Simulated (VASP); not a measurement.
## Sr8In4Pd7 (a cell with a defect): single point with PBE

Sr8In4Pd7 (a cell with a defect):

```xyz
19
Lattice="0.0000 5.9862 0.0000 10.4022 -5.9862 0.0000 1.9485 0.0000 -8.0051" Properties=species:S:1:pos:R:3 pbc="T T T"
Sr    4.9067    0.8628   -5.2016
Sr    3.1400    3.8399   -6.8561
Sr    2.2328    2.1515   -2.8383
Sr    3.9795   -0.8277   -1.1692
Sr   10.1101   -2.1764   -5.1253
Sr    8.3663    0.9200   -6.8000
Sr    7.4455   -0.7917   -2.9138
Sr    9.1728   -3.9408   -1.2030
Pd    3.4025    0.8275   -7.9947
Pd    4.7799   -2.1555   -4.0030
Pd    3.7802    2.2012   -0.0317
Pd    2.3522    5.1688   -3.9872
Pd   10.3668   -1.1479   -8.0259
Pd   10.0029   -5.1964   -4.0354
Pd    7.5628    2.2372   -3.9817
In    1.3667    0.7178   -6.1405
In    0.4107    5.1072   -1.9263
In    6.6820   -2.1042   -6.0485
In    5.7384    2.2336   -1.9298
```

- Program: VASP 6.6.1
- Task: single point
- Functional: PBE
- Potentials or basis: VASP PAW PBE potentials, release 64 (Sr_sv, Pd, In_d)
- Cutoff: 520 eV
- k mesh: 3 × 2 × 2
- Occupations: gaussian, width 0.1 eV
- Spin: no spin polarisation

```yaml
Pressure: 2.4 GPa
Largest_force: 0.498 eV/Å
Band_gap_on_the_k_mesh: none (metal or under the smearing width)
```

Forces in eV/Å, atoms in the order of the input:
```
Sr  -0.033 -0.033  0.000
Sr   0.004 -0.026  0.016
Sr  -0.020  0.007  0.000
Sr  -0.050 -0.009 -0.014
Sr  -0.013 -0.024 -0.036
Sr  -0.036 -0.052 -0.007
Sr  -0.041  0.019  0.010
Sr  -0.029  0.004  0.015
Pd  -0.013 -0.002  0.005
Pd  -0.044 -0.016  0.008
Pd   0.005 -0.011 -0.018
Pd  -0.015  0.001  0.013
Pd   0.438  0.237  0.010
Pd  -0.018 -0.001 -0.004
Pd  -0.002 -0.022  0.011
In  -0.012 -0.002 -0.041
In  -0.052  0.000  0.028
In  -0.027 -0.012  0.015
In  -0.041 -0.059 -0.010
```

Stress tensor (GPa, compression positive):
```
 2.44  0.29 -0.18
 0.29  2.33 -0.02
-0.18 -0.02  2.48
```

Levels at points of the mesh, in eV from the Fermi level:
| k point | band 99 | band 100 | band 101 | band 102 | band 103 | band 104 |
| --- | --- | --- | --- | --- | --- | --- |
| (0.00, 0.00, 0.00) | -0.35 | -0.19 | 0.06 | 0.09 | 0.39 | 0.60 |
| (0.00, 0.50, 0.00) | -0.52 | -0.29 | -0.20 | 0.36 | 0.54 | 0.63 |
| (0.00, 0.00, 0.50) | -0.03 | 0.02 | 0.07 | 0.10 | 0.17 | 0.23 |
| (0.00, 0.50, 0.50) | -0.43 | -0.12 | -0.03 | 0.06 | 0.18 | 0.39 |

Wall time 28 min on 1 thread of AMD EPYC 9R14 (Zen 4), on a shared host, peak memory 0.77 GiB.

Caveat: the k mesh is coarse (spacing up to 0.41 Å⁻¹), so the values aren't converged.
